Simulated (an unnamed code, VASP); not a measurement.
# AgCl (Chlorargyrite) in two plane-wave programs

One calculation is typed for both programs; each brings its own data sets. How far apart do they land? The cell is taken from a series of runs on this material, whose earlier steps may have relaxed, scaled, displaced or heated it; both programs get it as it stands.

Calculated with the unnamed code; plane waves, with VASP 6.6.1 beside it; LDA.

## (1) Set-up

Symmetry: Fm-3m, No. 225, cubic system. Conventional cell: a = 5.381 Å, b = 5.381 Å, c = 5.381 Å, α = 90.00°, β = 90.00°, γ = 90.00°. Nearest to Ag lie 6 Cl at 2.69 Å. Nearest to Cl lie 6 Ag at 2.69 Å. Farther neighbours and most contacts between anions are not listed.

## (2) the unnamed code: zone-centre phonons, LDA

The unnamed code runs on its default PAW (the set named soft_2) files.

Second derivatives magnify differences that forces hide, and they need a tight electronic threshold.

The input, input.yaml:

```yaml
crystal:
  lattice:
    - [0.0, 2.690386514, 2.690386514]
    - [2.690386514, 0.0, 2.690386514]
    - [2.690386514, 2.690386514, 0.0]
  atoms:
    - { symbol: Ag, position: [0.0, 0.0, 0.0] }
    - { symbol: Cl, position: [0.5, 0.5, 0.5] }
kpoints:
  mp_grid: { grid: [8, 8, 8] }
hamiltonian:
  xc: lda
scf:
  occupations: { method: fixed }
output:
  eigenvalues: true
phonons:
  method: dfpt
  dielectric: true
  rigid_motions: translations
  qmesh: [4, 4, 4]
  temperatures: { t_max: 1000, t_step: 50 }
  qpath:
    path:
      - [[0.0, 0.0, 0.0], [0.5, 0.0, 0.5], [0.625, 0.25, 0.625]]
      - [[0.375, 0.375, 0.75], [0.0, 0.0, 0.0], [0.5, 0.5, 0.5], [0.5, 0.25, 0.75], [0.5, 0.0, 0.5]]
    npoints: 10
```

Run with:

```sh
> dft run input.yaml --threads 4 --pin off --max-ram 16384MiB --backend cpu --events-out ev --progress --plain --runs-dir out
```

Numbers of over 12 decimals in the logs are rounded to 6 here.

The log of the run:

```text
Engine: dft, aarch64-unknown-linux-gnu
Pseudopotentials: kind: paw
Pseudopotential: Ag, paw, valence charge 19, recommended cutoff 420 eV (normal), Ag.paw
Pseudopotential: Cl, paw, valence charge 7, recommended cutoff 420 eV (normal), Cl.paw
Functional definition: SPW92
  exchange = slater_x
  correlation = pw_c
Crystal: 2 atoms, lattice volume = 38.947 Å³
Basis set: ecut = 420 eV, 749 PW (Γ), exchange–correlation on 54×54×54 points (8 copies of the dense FFT grid, shifted against one another)
Bands: 17, of which v1, the nominal top of the filled ones, is band 13 counted from 1 (12 counted from 0)
Symmetry: 48 space group operations
k-points: 59 of 512 (irreducible under 8 space group operations, time reversal used)
Non-local potential: Ag, projectors of the file, l = 0: 3, l = 1: 2, l = 2: 2, l = 3: 1
Non-local potential: Cl, projectors of the file, l = 0: 2, l = 1: 2, l = 2: 2
PAW form: soft (Blöchl's): semilocal exchange-correlation on the pseudo side does not see the compensation charge
PAW frozen core: Ag, regenerated for the run's functional, and the local potential with it (the file was generated under x = pbe(κ = 0.804, μ = 0.219515), c = pbe(β = 0.066725))
PAW frozen core: Cl, regenerated for the run's functional, and the local potential with it (the file was generated under x = pbe(κ = 0.804, μ = 0.219515), c = pbe(β = 0.066725))
PAW one-centre angular grid: Ag, 590 points (default); XC on 64 Gauss nodes
PAW one-centre angular grid: Cl, 110 points (default); XC on 64 Gauss nodes
Initial density: superposition of atomic densities (neutral atoms: chi_scale 0, normalization atom), corrected by the library's trained network
Initial wavefunctions: pseudopotential atomic-orbital guess
Functional: x = slater, c = lda
SCF iter   1: F=—  HF=-8502.942758 eV  |F-HF|=—  |Δ(HF+E_count)|=         —  Δρ=1.23e-2  dr2=5.17e-2  ethr=1.77e-3  ⟨swp⟩=4.9  Hψ=4212  notcnv=0  defer=109
preconditioner: auto → none  [insulator: Δε(μ)=0.475 eV  Ē_g=11.086 eV  n_scr=14 (ndim 8)  ℏωp=25.2 eV  f_vac=0.019  ε∞_Penn≈6.2]
SCF iter   2: F=—  HF=-8502.927850 eV  |F-HF|=—  |Δ(HF+E_count)|=   1.49e-2  Δρ=4.97e-3  dr2=5.00e-3  ethr=1.99e-4  ⟨swp⟩=2.3  Hψ=2096  notcnv=0  defer=114
SCF iter   3: F=—  HF=-8502.926337 eV  |F-HF|=—  |Δ(HF+E_count)|=   1.51e-3  Δρ=2.10e-3  dr2=8.67e-4  ethr=1.92e-5  ⟨swp⟩=2.8  Hψ=1881  notcnv=0  defer=114
SCF iter   4: F=—  HF=-8502.926120 eV  |F-HF|=—  |Δ(HF+E_count)|=   2.18e-4  Δρ=7.89e-4  dr2=1.41e-4  ethr=3.34e-6  ⟨swp⟩=2.1  Hψ=1479  notcnv=0  defer=114
SCF iter   5: F=—  HF=-8502.926072 eV  |F-HF|=—  |Δ(HF+E_count)|=   4.79e-5  Δρ=1.00e-4  dr2=2.02e-6  ethr=5.42e-7  ⟨swp⟩=1.9  Hψ=1327  notcnv=0
SCF iter   6: F=—  HF=-8502.926056 eV  |F-HF|=—  |Δ(HF+E_count)|=   1.62e-5  Δρ=9.47e-6  dr2=2.57e-8  ethr=7.77e-9  ⟨swp⟩=2.0  Hψ=1660  notcnv=0
SCF iter   7: F=-8502.926056 eV  HF=-8502.926056 eV  |F-HF|=1.82e-12  |Δ(HF+E_count)|=   6.70e-9  Δρ=7.81e-7  dr2=8.37e-11  ethr=1.00e-12  ⟨swp⟩=6.5  Hψ=6427  notcnv=0
SCF 1 converged in 7 iterations: F = -8502.926056 eV  dr2 = 8.37e-11
  greatest PAW one-centre occupation: 1.002 electrons in one spin orbital (limit 2), on the Ag atom at site 0 (counted from 0), in its partial waves of l = 0
NSCF: frozen V_eff on 8 k-points
DFPT response loops at Γ: preconditioner auto → none (the input reference at scf.mixing.eps_inf says where Resta's filter doesn't serve); β = 0.50; Broyden in place of MSR1
── the response to a field inside a basis, on 8×8×8 k-points: an SCF that follows is theirs, and a resumed run solves both again ──
Bands: 14, of which v1, the nominal top of the filled ones, is band 13 counted from 1 (12 counted from 0)
k-points: 60 of 512 (irreducible under 12 space group operations)
Initial density: handed on by an earlier stage of this run
Initial wavefunctions: pseudopotential atomic-orbital guess (no wavefunctions were taken with the density)
Eigensolver: Dense (60 Hₖ)
SCF iter   1: F=—  HF=-8502.922352 eV  |F-HF|=—  |Δ(HF+E_count)|=         —  Δρ=2.53e-4  dr2=2.53e-6  ethr=1.00e-1
preconditioner: auto → none  [insulator: Δε(μ)=0.924 eV  Ē_g=8.094 eV  n_scr=14 (ndim 8)  ℏωp=25.2 eV  f_vac=0.015  ε∞_Penn≈10.7]
SCF iter   2: F=—  HF=-8502.922353 eV  |F-HF|=—  |Δ(HF+E_count)|=   1.20e-6  Δρ=1.27e-4  dr2=9.01e-7  ethr=9.73e-9
SCF iter   3: F=—  HF=-8502.922354 eV  |F-HF|=—  |Δ(HF+E_count)|=   8.21e-7  Δρ=5.38e-5  dr2=1.03e-6  ethr=3.47e-9
SCF iter   4: F=-8502.922354 eV  HF=-8502.922354 eV  |F-HF|=2.50e-9  |Δ(HF+E_count)|=   3.28e-7  Δρ=4.64e-6  dr2=4.24e-9  ethr=3.47e-9
SCF 1 converged in 4 iterations: F = -8502.922354 eV  dr2 = 4.24e-9
DFPT response loops at Γ: mixed as the last ones told, above
NSCF: frozen V_eff on 29 k-points
NSCF: frozen V_eff on 576 k-points
DFPT response loops at q = (0, 0, 0.25) (fractional): preconditioner auto → Resta (q_TF=auto, 2.551 Å⁻¹)  ε∞=9.8 (no band partly filled); β = 1.00, the filter's whole step (`scf.mixing.beta` (0.50) is not read by the response loops at its default; to damp them type it under 1.00, their step now; it binds the ground state too); Broyden in place of MSR1
NSCF: frozen V_eff on 300 k-points
DFPT response loops at q = (0, 0, -0.5) (fractional): mixed as the last ones told, above
NSCF: frozen V_eff on 328 k-points
[...]
Internal energy: -8502.926056 eV  (E = F + TS)
E sigma→0 (E₀):  -8502.926056 eV
Fermi energy:    9.414873 eV
--- Per-component energies (eV) ---
  E_band       = -334.690465
  E_kinetic    = 689.971798
  E_local      = -3074.069408  (includes V_loc(G=0)·N_el)
  E_nonlocal   = 120.660173
  E_hartree    = 1349.519396
  E_xc         = -288.015842
  E_vxc        = -353.999145  (∫ρ·V_xc dr)
  E_paw        = -4398.759058  (= ΣΔE_a)
  E_vpaw       = -416.293199  (= ΣTr[D̂ρ^β])
  E_aug_tail   = 0.000368  (compensation charges beyond the density's cutoff)
  E_ewald      = -2903.148783
  E_core_change = 0.915299  (= ΣΔE_core)
  E_smearing   = -0.000000  (= −TS)
  E_closure    = -0.000000  (closes the sum)
  Σ components = -8502.926056   (vs F -8502.926056, Δ=0.00e0)
--- Band table (eV; the first three rows and the last of 59) ---
  k-point 0: bands = [... 9 lower, 6.5318, 6.7262, 6.7262, 6.7262, 10.0363, 19.9306, 19.9306, 19.9306]
  k-point 1: bands = [... 9 lower, 6.5564, 6.8558, 7.5589, 7.5589, 10.8365, 18.5490, 19.6332, 19.6332]
  k-point 2: bands = [... 9 lower, 6.7182, 7.0270, 8.4502, 8.4502, 12.2221, 16.9442, 18.2875, 18.2875]
  k-point 58: bands = [... 9 lower, 7.0587, 7.1133, 7.1405, 7.9281, 13.5136, 17.0716, 17.0716, 17.1829]
--- Phonons (Γ-DFPT): 2 representative perturbations + reference, on 59 of 512 k-points (Σ response iterations 6) ---
  k mesh reduced under 8 symmetry operations, with k and −k counted as one. Each operation leaves every solved perturbation unchanged. A smaller set is not considered because the run solves the response to a homogeneous field
  ASR residual: 3.232e-4 → 0.000e0 eV/Å²; symmetrization residual: 6.991e-6 eV/Å²
  ASR residual per site (eV/Å²): 3.23e-4 8.04e-5
  Γ frequencies (cm⁻¹): 0.00 0.00 0.00 122.76 122.76 122.76
  ε∞ (high-frequency dielectric tensor):
        5.807235    -0.000000     0.000000
       -0.000000     5.807235    -0.000000
        0.000000    -0.000000     5.807235
  ε⁰ (static dielectric tensor: ions relaxed, cell fixed):
       12.154113    -0.000000     0.000000
       -0.000000    12.154113    -0.000000
        0.000000    -0.000000    12.154113
  ε⁰ − ε∞ (ionic part):
        6.346879    -0.000000     0.000000
       -0.000000     6.346879    -0.000000
        0.000000    -0.000000     6.346879
  softest optical mode at Γ: 122.76 cm⁻¹; the repairs (sum rule, projections) moved no ω² at Γ by more than (1.07 cm⁻¹)²
  Born effective charges Z* (e; rows j = field, columns β = displacement):
    site 0:
         1.42121   -0.00000    0.00000
         0.00000    1.42121    0.00000
        -0.00000   -0.00000    1.42121
    site 1:
        -1.42121    0.00000   -0.00000
        -0.00000   -1.42121   -0.00000
         0.00000    0.00000   -1.42121
  Z* charge neutrality: 4.946e-4 e pre-enforcement
  solved inside a basis spanned on kpoints, on 8×8×8 k-points, its susceptibility summed on 12×12×12: ε∞ is read to err by 1.5e-2, Z* by 2.0e-2 e (field_mesh: kpoints solves on kpoints); Z* is corrected for what the basis lacks
  optical modes at Γ without the LO–TO term, one row a degenerate level:
      ω (cm⁻¹)  modes    IR ((D/Å)²/amu)
        122.76      3             5.2395
  optical modes at Γ + LO–TO along q̂ = [1.0000, 0.0000, 0.0000]:
      ω (cm⁻¹)  modes    IR ((D/Å)²/amu)
        122.76      2             3.4930
        177.59      1             1.7465
  optical modes at Γ + LO–TO along q̂ = [0.0000, 1.0000, 0.0000]:
      ω (cm⁻¹)  modes    IR ((D/Å)²/amu)
        122.76      2             3.4930
        177.59      1             1.7465
  optical modes at Γ + LO–TO along q̂ = [0.0000, 0.0000, 1.0000]:
      ω (cm⁻¹)  modes    IR ((D/Å)²/amu)
        122.76      2             3.4930
        177.59      1             1.7465
--- Phonons (arbitrary-q DFPT): 8 irreducible q on the 4×4×4 mesh ---
  q = [0.0000, 0.0000, 0.0000] (star 1, of the zone-centre solve; hermiticity 9.45e-6, symmetrization 8.14e-13): -0.00 -0.00 0.00 122.76 122.76 122.76
  q = [0.0000, 0.0000, 0.2500] (star 8, 2 solved perturbations on 288 of 512 k-point pairs; hermiticity 1.08e-6, symmetrization 2.27e-12): 35.59 35.59 78.40 105.25 105.25 192.25
  q = [0.0000, 0.0000, -0.5000] (star 4, 2 solved perturbations on 150 of 512 k-point pairs; hermiticity 1.86e-13, symmetrization 2.74e-12): 51.60 51.60 69.14 69.14 105.94 205.86
  q = [0.0000, 0.2500, 0.2500] (star 6, 4 solved perturbations in 528 linear systems a pass and spin channel, the states on 164 of 512 k-point pairs; hermiticity 4.54e-6, symmetrization 1.04e-12): 23.93 23.93 87.99 144.28 144.28 169.65
  q = [0.0000, 0.2500, -0.5000] (star 24, 4 solved perturbations in 1600 linear systems a pass and spin channel, the states on 512 of 512 k-point pairs; hermiticity 2.25e-6, symmetrization 1.22e-12): 41.60 60.27 76.57 129.80 147.78 197.03
  q = [0.0000, 0.2500, -0.2500] (star 12, 4 solved perturbations in 904 linear systems a pass and spin channel, the states on 288 of 512 k-point pairs; hermiticity 3.22e-6, symmetrization 5.90e-12): 36.59 55.93 73.77 95.32 165.45 186.31
  q = [0.0000, -0.5000, -0.5000] (star 3, 4 solved perturbations in 308 linear systems a pass and spin channel, the states on 95 of 512 k-point pairs; hermiticity 3.05e-6, symmetrization 2.87e-13): 33.77 33.77 55.22 162.22 162.22 200.42
  q = [0.2500, -0.5000, -0.2500] (star 6, 4 solved perturbations in 502 linear systems a pass and spin channel, the states on 164 of 512 k-point pairs; hermiticity 1.18e-6, symmetrization 4.43e-12): 45.87 45.87 81.32 144.63 183.10 183.10
  sum rule: each row above includes the acoustic sum rule's correction from the zone centre's row sums; it moved no ω² by more than (0.90 cm⁻¹)²
  mesh force constants: q→R imaginary residual 6.20e-18; ASR residual 3.232e-4 → 0.000e0 eV/Å²; symmetrization residual 3.109e-15 eV/Å²
  interpolated dispersion: 63 rows × 6 modes
  density of states and harmonic sums: on the 20×20×20 q-mesh, interpolated from the force constants of a 4×4×4 supercell (with the dipole–dipole term)
  largest difference from the sums on the solved wave vectors: F 1.02e-2 eV, S 1.42e-5 and C_V 4.00e-6 eV/K
  zero-point energy: 0.038602 eV/cell   skipped modes (ω ≤ 0): 3   left out of the sums: 6.25e-5 of the cell's modes: C_V's classical limit lies that fraction below 3 k_B per atom; for a crystal, a wire or a layer, F and S can be off by more, and a phonons.interpolated_qmesh denser along its periods is the remedy for the sampling
[key lines of the parts left out:]
SCF converged after 7 iterations
Free energy (F): -8502.926056 eV
```

Run time: 70 s. Hardware: 4 threads of Arm Neoverse V2, shared host; peak memory 1 GiB.

[end of part 1 of 2]

[Lines on the potential files, build, host, timing and source positions are cut from VASP's logs without a mark.]

[Logs are printed without paths, hosts, clocks, repeated set-up lines and the standing remarks that a program may print on its own settings, such as how far it seeks lower states.]

[Hosts, paths, dates, database ids (printed as entryN), source tags and the programs' standing remarks are cut or masked in the printed files.]

[VASP runs that did not converge can be left out without a line of their own.]
